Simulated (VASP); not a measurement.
# BAs (F-43m) in VASP: single point with LDA

Aim: the single point of BAs with LDA.

Everything below comes from runs of VASP 6.6.1. Logs are shortened: lines on timing, memory, paths and dates and some standing lists are left out, and cuts for length are marked.

## (1) Starting point

It takes space group F-43m (No. 216, cubic). Conventional cell: a = 4.777 Å, b = 4.777 Å, c = 4.777 Å, α = 90.00°, β = 90.00°, γ = 90.00°. Around B (site symmetry -43m) lie 4 As at 2.07 Å. As (site symmetry -43m) has 4 B at 2.07 Å as nearest neighbours.

## (2) Single point, LDA

File INCAR:

```
SYSTEM = BAs
PREC = Accurate ; ENCUT = 520
EDIFF = 1E-6 ; ISMEAR = 0
SIGMA = 0.01 ; LREAL = .False.
LASPH = .True. ; NELM = 60
ALGO = Normal ; ISIF = 2
LWAVE = .False. ; LCHARG = .False.
GGA = CA ; NBANDS = 11
LUSENCCL = .False.
```

File KPOINTS:

```
regular mesh
0
Gamma
  6 6 6
  0 0 0
```

File POSCAR:

```
BAs
1.0
    0.0000000000      2.3885000000      2.3885000000
    2.3885000000      0.0000000000      2.3885000000
    2.3885000000      2.3885000000      0.0000000000
B As
1 1
Direct
    0.0000000000      0.0000000000      0.0000000000
    0.2500000000      0.2500000000      0.2500000000
```

Potentials or basis: VASP PAW LDA potentials, release 64 (B, As).

On the command line:

```bash
> cat potpaw_LDA.64/B/POTCAR potpaw_LDA.64/As/POTCAR > POTCAR
> mpirun -np 1 vasp_std > vasp.out
```

OUTCAR:

```text
SYSTEM = BAs
   PREC = Accurate
   ENCUT = 520
   EDIFF = 1E-6
   ISMEAR = 0
   LREAL = .False.
   LASPH = .True.
   NELM = 60
   ISIF = 2
   GGA = CA

 ion  position               nearest neighbor table
   1  0.000  0.000  0.000-   2 2.07   2 2.07   2 2.07   2 2.07
   2  0.250  0.250  0.250-   1 2.07   1 2.07   1 2.07   1 2.07

  LATTYP: Found a face centered cubic cell.
 ALAT       =     4.7770000000

  Lattice vectors:

 A1 = (   0.0000000000,   2.3885000000,   2.3885000000)
 A2 = (   2.3885000000,   0.0000000000,   2.3885000000)
 A3 = (   2.3885000000,   2.3885000000,   0.0000000000)

Analysis of symmetry for initial positions (statically):
=====================================================================
 Subroutine PRICEL returns:
 Original cell was already a primitive cell.

 Routine SETGRP: Setting up the symmetry group for a
 face centered cubic supercell.

 Subroutine GETGRP returns: Found 24 space group operations
 (whereof 24 operations were pure point group operations)
 out of a pool of 48 trial point group operations.

The static configuration has the point symmetry T_d .

Analysis of symmetry for dynamics (positions and initial velocities):
=====================================================================
 Subroutine PRICEL returns:
 Original cell was already a primitive cell.

 Routine SETGRP: Setting up the symmetry group for a
 face centered cubic supercell.

 Subroutine GETGRP returns: Found 24 space group operations
 (whereof 24 operations were pure point group operations)
 out of a pool of 48 trial point group operations.

The dynamic configuration has the point symmetry T_d .

 Subroutine INISYM returns: Found 24 space group operations
 (whereof 24 operations are pure point group operations),
 and found     1 'primitive' translations

----------------------------------------------------------------------------------------

                                     Primitive cell

  volume of cell :      27.2525

  direct lattice vectors                    reciprocal lattice vectors
     0.000000000  2.388500000  2.388500000    -0.209336404  0.209336404  0.209336404
     2.388500000  0.000000000  2.388500000     0.209336404 -0.209336404  0.209336404
     2.388500000  2.388500000  0.000000000     0.209336404  0.209336404 -0.209336404

  length of vectors
     3.377849094  3.377849094  3.377849094     0.362581287  0.362581287  0.362581287

  position of ions in fractional coordinates (direct lattice)
     0.000000000  0.000000000  0.000000000
     0.250000000  0.250000000  0.250000000

  ion indices of the primitive-cell ions
   primitive index   ion index
                 1           1
                 2           2

----------------------------------------------------------------------------------------

 KPOINTS: regular mesh

Automatic generation of k-mesh.
 Grid dimensions read from file:
 generate k-points for:    6    6    6

 Generating k-lattice:

  Cartesian coordinates                     Fractional coordinates (reciprocal lattice)
    -0.034889401  0.034889401  0.034889401     0.166666667  0.000000000  0.000000000
     0.034889401 -0.034889401  0.034889401     0.000000000  0.166666667  0.000000000
     0.034889401  0.034889401 -0.034889401     0.000000000  0.000000000  0.166666667

  Length of vectors
     0.060430214  0.060430214  0.060430214

  Shift w.r.t. Gamma in fractional coordinates (k-lattice)
     0.000000000  0.000000000  0.000000000

 Subroutine IBZKPT returns following result:
 ===========================================

 Found     16 irreducible k-points:

 Following reciprocal coordinates:
            Coordinates               Weight
  0.000000  0.000000  0.000000      1.000000
  0.166667  0.000000  0.000000      8.000000
  0.333333  0.000000  0.000000      8.000000
  0.500000  0.000000  0.000000      4.000000
  0.166667  0.166667  0.000000      6.000000
  0.333333  0.166667  0.000000     24.000000
[... 8 lines left out ...]
 -0.333333  0.333333  0.166667     24.000000
 -0.333333  0.500000  0.166667     12.000000
   k-points           NKPTS =     16   k-points in BZ     NKDIM =     16   number of bands    NBANDS=     11
   number of dos      NEDOS =    301   number of ions     NIONS =      2
   total plane-waves  NPLWV =  21952
   dimension x,y,z NGX =    28 NGY =   28 NGZ =   28
   dimension x,y,z NGXF=    56 NGYF=   56 NGZF=   56
   ions per type =               1   1
   NGX,Y,Z   is equivalent  to a cutoff of  13.78, 13.78, 13.78 a.u.
   NGXF,Y,Z  is equivalent  to a cutoff of  27.56, 27.56, 27.56 a.u.
 SYSTEM =  BAs
   PREC   = accura    normal or accurate (medium, high low for compatibility)
   ISTART =      0    job   : 0-new  1-cont  2-samecut
   ICHARG =      2    charge: 1-file 2-atom 10-const
   ISPIN  =      1    spin polarized calculation?
   LNONCOLLINEAR =      F non collinear calculations
   LSORBIT =      F    spin-orbit coupling
   LASPH  =      T    aspherical Exc in radial PAW
   ENCUT  =  520.0 eV  38.22 Ry    6.18 a.u.   6.28  6.28  6.28*2*pi/ulx,y,z
   NELM   =     60;   NELMIN=  2; NELMDL= -5     # of ELM steps
   EDIFF  = 0.1E-05   stopping-criterion for ELM
   LREAL  =      F    real-space projection
   EDIFFG = 0.1E-04   stopping-criterion for IOM
   NSW    =      0    number of steps for IOM
   IBRION =     -1    ionic relax: 0-MD 1-quasi-New 2-CG
   NFREE  =      0    steps in history (QN), initial steepest desc. (CG)
   ISIF   =      2    stress and relaxation
   ISYM   =      2    0-nonsym 1-usesym 2-fastsym
   POTIM  = 0.5000    time-step for ionic-motion
   TEBEG  =    0.0;   TEEND  =   0.0 temperature during run
   PSTRESS=    0.0 pullay stress
   NELECT =       8.0000    total number of electrons
   NUPDOWN=      -1.0000    fix difference up-down
   EMIN   =  10.00;   EMAX   =-10.00  energy-range for DOS
   EFERMI =   0.00;   METHOD = LEGACY
   ISMEAR =     0;   SIGMA  =   0.01  broadening in eV -4-tet -1-fermi 0-gaus
   EFERMI_NEDOS =   21; number of points for ismear=-14 and -15
   IALGO  =     38    algorithm
   IMIX   =      4    mixing-type and parameters
     AMIX     =   0.40;   BMIX     =  1.00
     AMIX_MAG =   1.60;   BMIX_MAG =  1.00
  volume/ion in A,a.u.               =      13.63        91.95
  Fermi-wavevector in a.u.,A,eV,Ry     =   1.088018  2.056057 16.106360  1.183784
  Thomas-Fermi vector in A             =   2.224191
   LORBIT       =      0    0 simple, 1 ext, 2 COOP (PROOUT), +10 PAW based schemes
   GGA     = CA    functional components
   LHFCALC =     F    Hartree Fock is set to
   AEXX    =    0.0000 exact exchange contribution
   IVDW    =     0    specifies the selected vdW correction
   LEPSILON=     F    determine dielectric tensor
   LRPA    =     F    only Hartree local field effects (RPA)
 non-spin polarized calculation
 Gauss-broadening in eV      SIGMA  =   0.01
  energy-cutoff  :      520.00
  volume of cell :       27.25
 maximum number of plane-waves:       754
 NGX is ok and might be reduce to    28
   NGX = 13   NGY = 13   NGZ = 13

 number of electron       8.0000000 magnetization

 Free energy of the ion-electron system (eV)
  ---------------------------------------------------
  ext. energy  EPLUGINS =         0.00000000
  ---------------------------------------------------
  free energy    TOTEN  =       -12.90202173 eV

  energy without entropy =      -12.90202173  energy(sigma->0) =      -12.90202173

 E-fermi :   6.2043     XC(G=0): -10.7821

 val. band max:        6.1630914883   @ k =   0.0000   0.0000   0.0000
 cond. band min:       7.3839847521   @ k =   0.3333   0.3333   0.0000
 fundamental gap:      1.2208932638
 Fermi energy:         6.2043210220

 k-point     1 :       0.0000    0.0000    0.0000
  band No.  band energies     occupation
      1      -9.2158      2.00000
      2       6.1631      2.00000
      3       6.1631      2.00000
      4       6.1631      2.00000
      5       9.4096      0.00000
      6       9.4096      0.00000
      7       9.4096      0.00000
      8      10.8555      0.00000
      9      15.5146      0.00000
     10      19.1917      0.00000
     11      19.1917      0.00000

 k-point     2 :       0.1667    0.0000    0.0000
  band No.  band energies     occupation
      1      -8.7643      2.00000
      2       3.2165      2.00000
      3       5.4819      2.00000
      4       5.4819      2.00000
      5       9.4353      0.00000
      6      10.2929      0.00000
      7      10.2929      0.00000
      8      12.7718      0.00000
      9      16.9403      0.00000
     10      17.4554      0.00000
     11      17.4554      0.00000

 k-point     3 :       0.3333    0.0000    0.0000
  band No.  band energies     occupation
      1      -7.5032      2.00000
      2      -0.5572      2.00000
      3       4.6499      2.00000
      4       4.6499      2.00000
      5       9.0161      0.00000
      6      10.9556      0.00000
      7      10.9556      0.00000
      8      14.6996      0.00000
      9      17.4681      0.00000
     10      18.1672      0.00000
     11      18.1672      0.00000

 k-point     4 :       0.5000    0.0000    0.0000
  band No.  band energies     occupation
      1      -6.3586      2.00000
      2      -2.5951      2.00000
      3       4.3453      2.00000
      4       4.3453      2.00000
      5       8.8525      0.00000
      6      10.9088      0.00000
      7      10.9088      0.00000
      8      14.8513      0.00000
      9      18.6348      0.00000
     10      20.6482      0.00000
     11      20.6482      0.00000

 k-point     5 :       0.1667    0.1667    0.0000
  band No.  band energies     occupation
      1      -8.6122      2.00000
      2       3.9061      2.00000
      3       4.4511      2.00000
      4       4.4511      2.00000
      5       8.3575      0.00000
      6      11.7541      0.00000
      7      11.7541      0.00000
      8      11.7709      0.00000
      9      15.8126      0.00000
     10      17.7087      0.00000
     11      19.8540      0.00000
[... 99 lines left out ...]
 k-point    13 :       0.5000    0.5000    0.0000
  band No.  band energies     occupation
      1      -5.0793      2.00000
      2      -2.2654      2.00000
      3       2.0852      2.00000
      4       2.0852      2.00000
      5       7.4980      0.00000
      6       7.5727      0.00000
      7      17.3957      0.00000
      8      17.3957      0.00000
      9      18.8035      0.00000
     10      23.2791      0.00000
     11      23.9338      0.00000

 k-point    14 :       0.5000    0.3333    0.1667
  band No.  band energies     occupation
      1      -6.4312      2.00000
      2      -0.5356      2.00000
      3       1.2846      2.00000
      4       2.9439      2.00000
      5       9.8862      0.00000
      6      11.2845      0.00000
      7      11.9854      0.00000
      8      15.1265      0.00000
      9      17.4814      0.00000
     10      19.8188      0.00000
     11      22.0724      0.00000

 k-point    15 :      -0.3333    0.3333    0.1667
  band No.  band energies     occupation
      1      -5.4207      2.00000
      2      -1.8097      2.00000
      3       0.7463      2.00000
      4       2.2907      2.00000
      5      10.4267      0.00000
      6      11.3581      0.00000
      7      13.5280      0.00000
      8      14.9952      0.00000
      9      16.3073      0.00000
     10      20.5260      0.00000
     11      22.2766      0.00000

 k-point    16 :      -0.3333    0.5000    0.1667
  band No.  band energies     occupation
      1      -4.9597      2.00000
      2      -1.9277      2.00000
      3       0.9970      2.00000
      4       1.1888      2.00000
      5       9.8989      0.00000
      6      10.0619      0.00000
      7      14.7589      0.00000
      8      14.9413      0.00000
      9      18.3095      0.00000
     10      21.6962      0.00000
     11      21.9009      0.00000

------------------------ aborting loop because EDIFF is reached ----------------------------------------

  FORCE on cell =-STRESS in cart. coord.  units (eV):
  Direction    XX          YY          ZZ          XY          YZ          ZX
  --------------------------------------------------------------------------------------
  -------------------------------------------------------------------------------------
  Total       -0.5197215     -0.5197215     -0.5197215     -0.0000000     -0.0000000      0.0000000
  in kB      -30.5545223    -30.5545223    -30.5545223     -0.0000000     -0.0000000      0.0000000
  external PRESSURE =     -30.5545223 kB  Pullay stress =       0.0000000 kB

 VOLUME and BASIS-vectors are now :
 -----------------------------------------------------------------------------
  energy-cutoff  :      520.00
  volume of cell :       27.25
      direct lattice vectors                 reciprocal lattice vectors
     0.000000000  2.388500000  2.388500000    -0.209336404  0.209336404  0.209336404
     2.388500000  0.000000000  2.388500000     0.209336404 -0.209336404  0.209336404
     2.388500000  2.388500000  0.000000000     0.209336404  0.209336404 -0.209336404

 POSITION                                       TOTAL-FORCE (eV/Angst)
 -----------------------------------------------------------------------------------
      0.00000      0.00000      0.00000        -0.000000      0.000000     -0.000000
      1.19425      1.19425      1.19425         0.000000     -0.000000      0.000000
 -----------------------------------------------------------------------------------
    total drift:                               -0.000000     -0.000000     -0.000000

  FREE ENERGIE OF THE ION-ELECTRON SYSTEM (eV)
  ---------------------------------------------------
  free  energy   TOTEN  =       -12.9020217262 eV

  energy  without entropy=      -12.9020217262  energy(sigma->0) =      -12.90202173
```

Run time: 18 s. Hardware: 1 × NVIDIA H100 80GB with 1 thread of Intel Xeon Platinum 8481C at 2.70GHz (Sapphire Rapids), shared host; peak memory 1.1 GiB.

Results:

```
Free energy            : -12.9020 eV
Pressure               : -3.1 GPa
Band gap on the k mesh : 1.22 eV, indirect (least direct gap 3.25 eV)
```

A k mesh can miss the band edges. A hybrid or GW would open this gap; LDA tends to underestimate it.
